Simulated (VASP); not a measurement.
# CeSiO4 (I4_1/amd) in VASP: single point with PBE

Aim: the single point of CeSiO4 with PBE.

Program: VASP 6.6.1. These are calculated values, not measurements. Logs are shortened: lines on timing, memory, paths and dates and some standing lists are left out, and cuts for length are marked.

## Step 1: Starting point

Symmetry: I4_1/amd, No. 141, tetragonal system. Conventional cell: a = 6.956 Å, b = 6.956 Å, c = 6.195 Å, α = 90.00°, β = 90.00°, γ = 90.00°. Around Ce (site symmetry -4m2) lie 8 O at 2.28 to 2.41 Å. Around Si (site symmetry -4m2) lie 4 O at 1.63 Å. O (site symmetry m) has 1 Si at 1.63 Å as nearest neighbours.

## Step 2: Single point, PBE

The input, INCAR:

```
SYSTEM = CeSiO4
ALGO     = Fast           ! electronic algorithm
EDIFF    = 1E-7           ! SCF threshold, eV
ENCUT    = 520            ! plane-wave cutoff, eV
GGA      = PE             ! functional
ISIF     = 2              ! what is computed and relaxed
ISMEAR   = -1             ! smearing method
LASPH    = .True.         ! aspherical terms in the spheres
LCHARG   = .False.        ! write CHGCAR
LREAL    = .False.        ! projectors in reciprocal space
LWAVE    = .False.        ! write WAVECAR
NBANDS   = 52             ! bands
NELM     = 80             ! most SCF steps
PREC     = Accurate       ! precision mode
SIGMA    = 0.02           ! smearing width, eV
```

The input, KPOINTS:

```
k-points
0
Gamma
  5 5 5
  0 0 0
```

The input, POSCAR:

```
CeSiO4
1.0
   -3.4782000000      3.4782000000      3.0976500000
    3.4782000000     -3.4782000000      3.0976500000
    3.4782000000      3.4782000000     -3.0976500000
Ce Si O
2 2 8
Direct
    0.7500000000      0.2500000000      0.5000000000
    0.0000000000      0.0000000000      0.0000000000
    0.2500000000      0.7500000000      0.5000000000
    0.5000000000      0.5000000000      0.0000000000
    0.1506225189      0.3311748179      0.8194477010
    0.0811748179      0.7617271169      0.6805522990
    0.5117271169      0.3311748179      0.1805522990
    0.0811748179      0.4006225189      0.3194477010
    0.5993774811      0.9188251821      0.6805522990
    0.6688251821      0.8493774811      0.1805522990
    0.2382728831      0.9188251821      0.3194477010
    0.6688251821      0.4882728831      0.8194477010
```

Potentials or basis: VASP PAW PBE potentials, release 64 (Ce, Si, O).

Command:

```bash
cat potpaw_PBE.64/Ce/POTCAR potpaw_PBE.64/Si/POTCAR potpaw_PBE.64/O/POTCAR > POTCAR
mpirun -np 1 vasp_std > vasp.out
```

OUTCAR:

```text
SYSTEM = CeSiO4
   EDIFF = 1E-7
   ENCUT = 520
   GGA = PE
   ISIF = 2
   ISMEAR = -1
   LASPH = .True.
   LREAL = .False.
   NELM = 80
   PREC = Accurate

 ion  position               nearest neighbor table
   1  0.750  0.250  0.500-   5 2.28  10 2.28   7 2.28  12 2.28   6 2.41  11 2.41   9 2.41   8 2.41
                             3 3.10   3 3.10
   2  0.000  0.000  0.000-   8 2.28   9 2.28   6 2.28  11 2.28   7 2.41  12 2.41   5 2.41  10 2.41
                             4 3.10   4 3.10
   3  0.250  0.750  0.500-   6 1.63   8 1.63   9 1.63  11 1.63   1 3.10   1 3.10
   4  0.500  0.500  0.000-   5 1.63   7 1.63  10 1.63  12 1.63   2 3.10   2 3.10
   5  0.151  0.331  0.819-   4 1.63   1 2.28   2 2.41
   6  0.081  0.762  0.681-   3 1.63   2 2.28   1 2.41
   7  0.512  0.331  0.181-   4 1.63   1 2.28   2 2.41
   8  0.081  0.401  0.319-   3 1.63   2 2.28   1 2.41
   9  0.599  0.919  0.681-   3 1.63   2 2.28   1 2.41
  10  0.669  0.849  0.181-   4 1.63   1 2.28   2 2.41
  11  0.238  0.919  0.319-   3 1.63   2 2.28   1 2.41
  12  0.669  0.488  0.819-   4 1.63   1 2.28   2 2.41

  LATTYP: Found a body centered tetragonal cell.
 ALAT       =     6.9564000000
 C/A-ratio  =     0.8905899603

  Lattice vectors:

 A1 = (  -3.4782000000,   3.4782000000,   3.0976500000)
 A2 = (   3.4782000000,  -3.4782000000,   3.0976500000)
 A3 = (   3.4782000000,   3.4782000000,  -3.0976500000)

Analysis of symmetry for initial positions (statically):
=====================================================================
 Subroutine PRICEL returns:
 Original cell was already a primitive cell.

 Routine SETGRP: Setting up the symmetry group for a
 body centered tetragonal supercell.

 Subroutine GETGRP returns: Found 16 space group operations
 (whereof  8 operations were pure point group operations)
 out of a pool of 16 trial point group operations.

The static configuration has the point symmetry D_2d.
 The point group associated with its full space group is D_4h.

Analysis of symmetry for dynamics (positions and initial velocities):
=====================================================================
 Subroutine PRICEL returns:
 Original cell was already a primitive cell.

 Routine SETGRP: Setting up the symmetry group for a
 body centered tetragonal supercell.

 Subroutine GETGRP returns: Found 16 space group operations
 (whereof  8 operations were pure point group operations)
 out of a pool of 16 trial point group operations.

[... 125 lines left out ...]
   NELECT =      80.0000    total number of electrons
   NUPDOWN=      -1.0000    fix difference up-down
   EMIN   =  10.00;   EMAX   =-10.00  energy-range for DOS
   EFERMI =   0.00;   METHOD = LEGACY
   ISMEAR =    -1;   SIGMA  =   0.02  broadening in eV -4-tet -1-fermi 0-gaus
   EFERMI_NEDOS =   21; number of points for ismear=-14 and -15
   IALGO  =     68    algorithm
   IMIX   =      4    mixing-type and parameters
     AMIX     =   0.40;   BMIX     =  1.00
     AMIX_MAG =   1.60;   BMIX_MAG =  1.00
  volume/ion in A,a.u.               =      12.49        84.30
  Fermi-wavevector in a.u.,A,eV,Ry     =   1.327917  2.509400 23.992027  1.763364
  Thomas-Fermi vector in A             =   2.457194
   LORBIT       =      0    0 simple, 1 ext, 2 COOP (PROOUT), +10 PAW based schemes
   GGA     = PE    functional components
   LHFCALC =     F    Hartree Fock is set to
   AEXX    =    0.0000 exact exchange contribution
   IVDW    =     0    specifies the selected vdW correction
   LEPSILON=     F    determine dielectric tensor
   LRPA    =     F    only Hartree local field effects (RPA)
 non-spin polarized calculation
 RMM-DIIS sequential band-by-band and
  energy-cutoff  :      520.00
  volume of cell :      149.90
 maximum number of plane-waves:      4058
 NGX is ok and might be reduce to    48
   NGX = 21   NGY = 21   NGZ = 21

 number of electron      79.9999997 magnetization

 Free energy of the ion-electron system (eV)
  ---------------------------------------------------
  ext. energy  EPLUGINS =         0.00000000
  ---------------------------------------------------
  free energy    TOTEN  =       -99.41081676 eV

  energy without entropy =      -99.41081676  energy(sigma->0) =      -99.41081676

 E-fermi :   4.1758     XC(G=0): -10.5736

 val. band max:        3.6997992468   @ k =   0.0000   0.0000   0.0000
 cond. band min:       5.3222730159   @ k =  -0.2000  -0.2000   0.2000
 fundamental gap:      1.6224737690
 Fermi energy:         4.1758144535

 k-point     1 :       0.0000    0.0000    0.0000
  band No.  band energies     occupation
      1     -28.8729      2.00000
      2     -28.7312      2.00000
      3     -14.5791      2.00000
      4     -14.5516      2.00000
      5     -14.4052      2.00000
      6     -14.4052      2.00000
[... 979 lines left out ...]
     51       5.8338      0.00000
     52       5.8745      0.00000

------------------------ aborting loop because EDIFF is reached ----------------------------------------

  FORCE on cell =-STRESS in cart. coord.  units (eV):
  Direction    XX          YY          ZZ          XY          YZ          ZX
  --------------------------------------------------------------------------------------
  -------------------------------------------------------------------------------------
  Total        6.0682919      6.0682919      7.6454725      0.0000000      0.0000000      0.0000000
  in kB       64.8598007     64.8598007     81.7171995      0.0000000      0.0000000      0.0000000
  external PRESSURE =      70.4789336 kB  Pullay stress =       0.0000000 kB

 VOLUME and BASIS-vectors are now :
 -----------------------------------------------------------------------------
  energy-cutoff  :      520.00
  volume of cell :      149.90
      direct lattice vectors                 reciprocal lattice vectors
    -3.478200000  3.478200000  3.097650000     0.000000000  0.143752516  0.161412684
     3.478200000 -3.478200000  3.097650000     0.143752516  0.000000000  0.161412684
     3.478200000  3.478200000 -3.097650000     0.143752516  0.143752516  0.000000000

 POSITION                                       TOTAL-FORCE (eV/Angst)
 -----------------------------------------------------------------------------------
      0.00000      3.47820      1.54882        -0.000000     -0.000000     -0.000000
      0.00000      0.00000      0.00000        -0.000000      0.000000     -0.000000
      3.47820      0.00000      1.54882        -0.000000     -0.000000     -0.000000
      0.00000      0.00000      3.09765        -0.000000      0.000000     -0.000000
      3.47820      2.22221     -1.04592        -0.000000     -0.050683     -0.023315
      4.73419      0.00000      0.50290         0.050683      0.000000     -0.023315
      0.00000      1.25599      2.05173        -0.000000      0.050683     -0.023315
      2.22221      0.00000      0.50290        -0.050683     -0.000000     -0.023315
      3.47820      1.25599      2.59475        -0.000000      0.050683      0.023315
      1.25599     -0.00000      4.14357         0.050683      0.000000      0.023315
      3.47820     -1.25599      2.59475        -0.000000     -0.050683      0.023315
      2.22221      3.47820      1.04592        -0.050683      0.000000      0.023315
 -----------------------------------------------------------------------------------
    total drift:                                0.000000      0.000000     -0.000000

  FREE ENERGIE OF THE ION-ELECTRON SYSTEM (eV)
  ---------------------------------------------------
  free  energy   TOTEN  =       -99.4108167588 eV

  energy  without entropy=      -99.4108167588  energy(sigma->0) =      -99.41081676
```

OSZICAR:

```text
N       E                     dE             d eps       ncg     rms          rms(c)
DAV:   1     0.104988529868E+04    0.10499E+04   -0.35642E+04  1872   0.185E+03
DAV:   2     0.148878628435E+03   -0.90101E+03   -0.76635E+03  2056   0.454E+02
DAV:   3    -0.859764646845E+02   -0.23486E+03   -0.21822E+03  2256   0.205E+02
[... 13 lines left out ...]
RMM:  75    -0.994108162018E+02   -0.22003E-06   -0.11180E-06  1836   0.273E-03    0.244E-03
RMM:  76    -0.994108163755E+02   -0.17368E-06   -0.94305E-07  1809   0.257E-03    0.175E-03
RMM:  77    -0.994108165408E+02   -0.16532E-06   -0.85585E-07  1784   0.239E-03    0.107E-03
RMM:  78    -0.994108166604E+02   -0.11963E-06   -0.73032E-07  1753   0.224E-03    0.716E-04
RMM:  79    -0.994108167588E+02   -0.98401E-07   -0.66065E-07  1636   0.202E-03
   1 F= -.99410817E+02 E0= -.99410817E+02  d E =-.379517E-11
```

Run time: 21 min. Hardware: 1 thread of Intel Xeon Platinum 8488C (Sapphire Rapids), shared host; peak memory 0.39 GiB.

Results:

```yaml
Free_energy: -99.4108 eV
Pressure: 7.0 GPa
Largest_force: 0.056 eV/Å
Band_gap_on_the_k_mesh: 1.62 eV, indirect (least direct gap 1.64 eV)
```

Forces in eV/Å, atoms in the order of the input:
```
Ce   0.000  0.000  0.000
Ce   0.000  0.000  0.000
Si   0.000  0.000  0.000
Si   0.000  0.000  0.000
O    0.000 -0.051 -0.023
O    0.051  0.000 -0.023
O    0.000  0.051 -0.023
O   -0.051  0.000 -0.023
O    0.000  0.051  0.023
O    0.051  0.000  0.023
O    0.000 -0.051  0.023
O   -0.051  0.000  0.023
```

Levels at points of the mesh, in eV from the valence-band top:
| k point | band 36 | band 37 | band 38 | band 39 | band 40 | band 41 | band 42 | band 43 | band 44 | band 45 |
| --- | --- | --- | --- | --- | --- | --- | --- | --- | --- | --- |
| (0.00, 0.00, 0.00) | -0.64 | -0.53 | -0.33 | -0.33 | 0.00 | 1.64 | 1.67 | 1.83 | 1.90 | 1.90 |

Caveat: spin-orbit coupling is left out, which moves the levels of the heavy elements; an odd mesh through Γ misses points on the zone boundary, where band edges often lie; without U or exact exchange the f levels are misplaced, which can shift volumes.
